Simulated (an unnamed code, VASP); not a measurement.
# Cross-check of TePt between VASP and the unnamed code

Aim: how closely do two programs agree when they are given the same cell, functional and k mesh? The cell is taken from a series of VASP runs on this material, whose earlier steps may have relaxed, scaled or displaced it; both programs get it as it stands.

Calculated with the unnamed code; plane waves, with VASP 6.6.1 beside it; relaxation of cell and atoms at PBEsol.

## Step 1: Set-up

The structure is trigonal, space group R-3m (No. 166). The conventional cell has a = 3.957 Å, b = 3.957 Å, c = 19.914 Å, α = 90.00°, β = 90.00°, γ = 120.00°. Pt has 3 Te at 2.60 Å and 3 Pt at 2.71 Å nearest. Nearest to Te lie 3 Pt at 2.60 Å. Farther neighbours and most contacts between anions are not listed.

## Step 2: VASP: relaxation of cell and atoms, PBEsol

The relaxed volume is the usual yardstick between codes: its relative difference is about their pressure difference at one cell divided by the bulk modulus.

Lines of VASP's logs that name or quote its potential files are left out.

INCAR

```
SYSTEM = TePt
PREC = Accurate
ENCUT = 450
EDIFF = 1E-06
NELM = 100
ISMEAR = 1
SIGMA = 0.15
LREAL = .FALSE.
ALGO = Normal
GGA = PS
NBANDS = 22
LASPH = .TRUE.
LORBIT = 11
LWAVE = .FALSE.
LCHARG = .FALSE.
KPAR = 16
IBRION = 2
NSW = 50
ISIF = 3
EDIFFG = -0.006
```

POSCAR

```
TePt
1.0
    1.9783900835      1.1422240473      6.6378552320
   -1.9783900835      1.1422240473      6.6378552320
    0.0000000000     -2.2844480945      6.6378552320
Pt Te
2 2
Direct
    0.6301360531      0.6301360531      0.6301360531
    0.3698639469      0.3698639469      0.3698639469
    0.9015451519      0.9015451519      0.9015451519
    0.0984548481      0.0984548481      0.0984548481
```

KPOINTS

```
Automatic mesh
0
Gamma
10 10 10
0 0 0
```

The projector-augmented-wave data sets are Pt and Te (PBE family, release 64).

Command:

```sh
> mpirun -np 16 vasp_std
```

Numbers of over 12 decimals in the logs are rounded to 6 here.

Output:

```text
[banner, memory and clock lines left out]
running   16 mpi-ranks, on    1 nodes
 distrk:  each k-point on    1 cores,   16 groups
 distr:  one band on    1 cores,    1 groups

 POSCAR found type information on POSCAR PtTe
 POSCAR found :  2 types and       4 ions
|                                                                             |
|           W    W    AA    RRRRR   N    N  II  N    N   GGGG   !!!           |
|           W    W   A  A   R    R  NN   N  II  NN   N  G    G  !!!           |
|           W    W  A    A  R    R  N N  N  II  N N  N  G       !!!           |
|           W WW W  AAAAAA  RRRRR   N  N N  II  N  N N  G  GGG   !            |
|           WW  WW  A    A  R   R   N   NN  II  N   NN  G    G                |
|           W    W  A    A  R    R  N    N  II  N    N   GGGG   !!!           |
|                                                                             |
|     For optimal performance we recommend to set                             |
|       NCORE = 2 up to number-of-cores-per-socket                            |
|     NCORE specifies how many cores store one orbital (NPAR=cpu/NCORE).      |
|     This setting can greatly improve the performance of VASP for DFT.       |
|     The default, NCORE=1 might be grossly inefficient on modern             |
|     multi-core architectures or massively parallel machines. Do your        |
|     Unfortunately you need to use the default for GW and RPA                |
|     calculations (for HF NCORE is supported but not extensively tested      |
|     yet).                                                                   |
|                                                                             |

|                                                                             |
|               ----> ADVICE to this user running VASP <----                  |
|                                                                             |
|     You enforced a specific xc type in the INCAR file but a different       |
|     [... a line on the potential file left out ...]
|     I HOPE YOU KNOW WHAT YOU ARE DOING!                                     |
|                                                                             |

 LDA part: xc-table for (Slater+PW92), standard interpolation
 POSCAR, INCAR and KPOINTS ok, starting setup
 FFT: planning ... GRIDC
 FFT: planning ... GRID_SOFT
 FFT: planning ... GRID
 WAVECAR not read
 entering main loop
       N       E                     dE             d eps       ncg     rms          rms(c)
DAV:   1     0.152082017027E+03    0.15208E+03   -0.13054E+04  5104   0.115E+03
DAV:   2    -0.161204788583E+02   -0.16820E+03   -0.15669E+03  6094   0.226E+02
DAV:   3    -0.230178205313E+02   -0.68973E+01   -0.67722E+01  6146   0.455E+01
DAV:   4    -0.231176578425E+02   -0.99837E-01   -0.99790E-01  6218   0.612E+00
DAV:   5    -0.231193507454E+02   -0.16929E-02   -0.16927E-02  6202   0.751E-01    0.166E+01
DAV:   6    -0.225225829011E+02    0.59677E+00   -0.19616E+00  5542   0.115E+01    0.945E+00
DAV:   7    -0.224030033428E+02    0.11958E+00   -0.40777E-01  5236   0.558E+00    0.315E+00
DAV:   8    -0.223593916406E+02    0.43612E-01   -0.13090E-01  5530   0.306E+00    0.115E+00
DAV:   9    -0.223588054146E+02    0.58623E-03   -0.13204E-02  5964   0.713E-01    0.459E-01
DAV:  10    -0.223582234183E+02    0.58200E-03   -0.33395E-03  5788   0.399E-01    0.102E-01
DAV:  11    -0.223581884215E+02    0.34997E-04   -0.17610E-04  5928   0.824E-02    0.466E-02
DAV:  12    -0.223581880005E+02    0.42102E-06   -0.18235E-05  6088   0.303E-02    0.368E-02
DAV:  13    -0.223581869824E+02    0.10181E-05   -0.24288E-06  4268   0.122E-02    0.124E-02
DAV:  14    -0.223581865681E+02    0.41430E-06   -0.11986E-06  3140   0.704E-03
   1 F= -.22358187E+02 E0= -.22358102E+02  d E =-.223582E+02
 curvature:   0.00 expect dE= 0.000E+00 dE for cont linesearch  0.000E+00
 trial: gam= 0.00000 g(F)=  0.268E-05 g(S)=  0.115E-05 ort = 0.000E+00 (trialstep = 0.100E+01)
 search vector abs. value=  0.383E-05
 reached required accuracy - stopping structural energy minimisation
```

OUTCAR, selected parts (step 2):

```text
ion  position               nearest neighbor table
   1  0.630  0.630  0.630-   3 2.60   3 2.60   3 2.60   2 2.71   2 2.71   2 2.71   4 3.53   4 3.53
                             4 3.53
   2  0.370  0.370  0.370-   4 2.60   4 2.60   4 2.60   1 2.71   1 2.71   1 2.71   3 3.53   3 3.53
                             3 3.53
   3  0.902  0.902  0.902-   1 2.60   1 2.60   1 2.60   2 3.53   2 3.53   2 3.53   4 3.55   4 3.55
                             4 3.55
   4  0.098  0.098  0.098-   2 2.60   2 2.60   2 2.60   1 3.53   1 3.53   1 3.53   3 3.55   3 3.55
                             3 3.55

  LATTYP: Found a trigonal (rhomboedric) cell.
 ALAT       =     7.0199590581
 COS(alpha) =     0.8411509250

 Subroutine GETGRP returns: Found 12 space group operations
 (whereof 12 operations were pure point group operations)

The static configuration has the point symmetry D_3d.

 Found    116 irreducible k-points:

   k-points           NKPTS =    116   k-points in BZ     NKDIM =    116   number of bands    NBANDS=     22

   dimension x,y,z NGX =    50 NGY =   50 NGZ =   50
   dimension x,y,z NGXF=   100 NGYF=  100 NGZF=  100

   ENCUT  =  450.0 eV  33.07 Ry    5.75 a.u.  12.14 12.14 12.14*2*pi/ulx,y,z

   NELECT =      32.0000    total number of electrons

 k-points in reciprocal lattice and weights: Automatic mesh
   0.00000000  0.00000000  0.00000000       0.001
   0.10000000  0.00000000  0.00000000       0.006
   0.20000000  0.00000000  0.00000000       0.006
   0.30000000  0.00000000  0.00000000       0.006
   0.40000000 -0.00000000  0.00000000       0.006
   0.50000000  0.00000000  0.00000000       0.003
   0.10000000  0.10000000  0.00000000       0.006
   0.20000000  0.10000000  0.00000000       0.012
   0.30000000  0.10000000  0.00000000       0.012
[...]
-0.40000000  0.50000000  0.40000000       0.006
   0.50000000  0.50000000  0.50000000       0.001

 average (electrostatic) potential at core
       1 -65.4536       2 -65.4536       3 -86.4023       4 -86.4023

 E-fermi :   8.3819

 k-point     1 :       0.0000    0.0000    0.0000
  band No.  band energies     occupation
    ...
      9       5.3331      2.00000
     10       5.3331      2.00000
     11       6.4469      2.00000
     12       6.4469      2.00000
     13       6.6592      2.00000
     14       9.0305     -0.00000
     15       9.0305     -0.00000
     16       9.2621     -0.00000
     17       9.6039     -0.00000
     18      11.2522     -0.00000
    ...

 k-point     2 :       0.1000    0.0000    0.0000
  band No.  band energies     occupation
    ...
     10       5.1747      2.00000
     11       6.4293      2.00000
     12       6.4624      2.00000
     13       6.7177      2.00000
     14       8.0393      2.00575
     15       8.9758     -0.00000
     16       9.5589     -0.00000
     17      10.2573     -0.00000
     18      10.5119     -0.00000
     19      10.9707     -0.00000
    ...

 k-point     3 :       0.2000    0.0000    0.0000
  band No.  band energies     occupation
    ...
     10       4.8383      2.00000
     11       6.3028      2.00000
     12       6.3816      2.00000
     13       6.6571      2.00000
     14       7.0631      2.00000
     15       8.5795     -0.06858
     16       8.8360     -0.00016
     17       9.7766     -0.00000
     18      10.3528     -0.00000
     19      11.3493     -0.00000
    ...

  Total        0.0063297      0.0063297     -0.0039129      0.0000000     -0.0000000      0.0000000
  in kB        0.1126804      0.1126804     -0.0696578      0.0000000     -0.0000000      0.0000000
  external PRESSURE =       0.0519010 kB  Pullay stress =       0.0000000 kB

  energy-cutoff  :      450.00
  volume of cell :       90.00
      direct lattice vectors                 reciprocal lattice vectors
     1.978390083  1.142224047  6.637855232     0.252730745  0.145914164  0.050217024
    -1.978390083  1.142224047  6.637855232    -0.252730745  0.145914164  0.050217024
     0.000000000 -2.284448095  6.637855232     0.000000000 -0.291828327  0.050217024

 POSITION                                       TOTAL-FORCE (eV/Angst)
 -----------------------------------------------------------------------------------
      0.00000      0.00000     12.54826         0.000000      0.000000      0.004554
      0.00000      0.00000      7.36531         0.000000     -0.000000     -0.004554
      0.00000      0.00000     17.95298         0.000000     -0.000000     -0.002649
      0.00000      0.00000      1.96059         0.000000      0.000000      0.002649
 -----------------------------------------------------------------------------------
    total drift:                               -0.000000      0.000000     -0.000000

  FREE ENERGIE OF THE ION-ELECTRON SYSTEM (eV)
  ---------------------------------------------------
  free  energy   TOTEN  =       -22.3581865681 eV

  energy  without entropy=      -22.3579336407  energy(sigma->0) =      -22.35810226

 reached required accuracy - stopping structural energy minimisation

 total charge
# of ion       s       p       d       tot
------------------------------------------
    1        0.685   0.595   8.138   9.417
    2        0.685   0.595   8.138   9.417
    3        1.393   1.844   0.090   3.327
    4        1.393   1.844   0.090   3.327
--------------------------------------------------
tot          4.155   4.877  16.457  25.488

[... 3 further parts left out ...]
```

CONTCAR:

```
TePt
   1.00000000000000
     1.9783900834999999    1.1422240473000000    6.6378552319999997
    -1.9783900834999999    1.1422240473000000    6.6378552319999997
     0.0000000000000000   -2.2844480945000001    6.6378552319999997
  Pt              Te
     2     2
Direct
     0.6301360531000029    0.6301360531000029    0.6301360531000029
     0.3698639468999971    0.3698639468999971    0.3698639468999971
     0.9015451519000024    0.9015451519000024    0.9015451519000024
     0.0984548480999976    0.0984548480999976    0.0984548480999976
```

(Continued in part 2 of 2.)

[Lines on the potential files, build, host, timing and source positions are cut from VASP's logs without a mark.]

[Logs are printed without paths, hosts, clocks, repeated set-up lines and the standing remarks that a program may print on its own settings, such as how far it seeks lower states.]

[Hosts, paths, dates, database ids (printed as entryN), source tags and the programs' standing remarks are cut or masked in the printed files.]
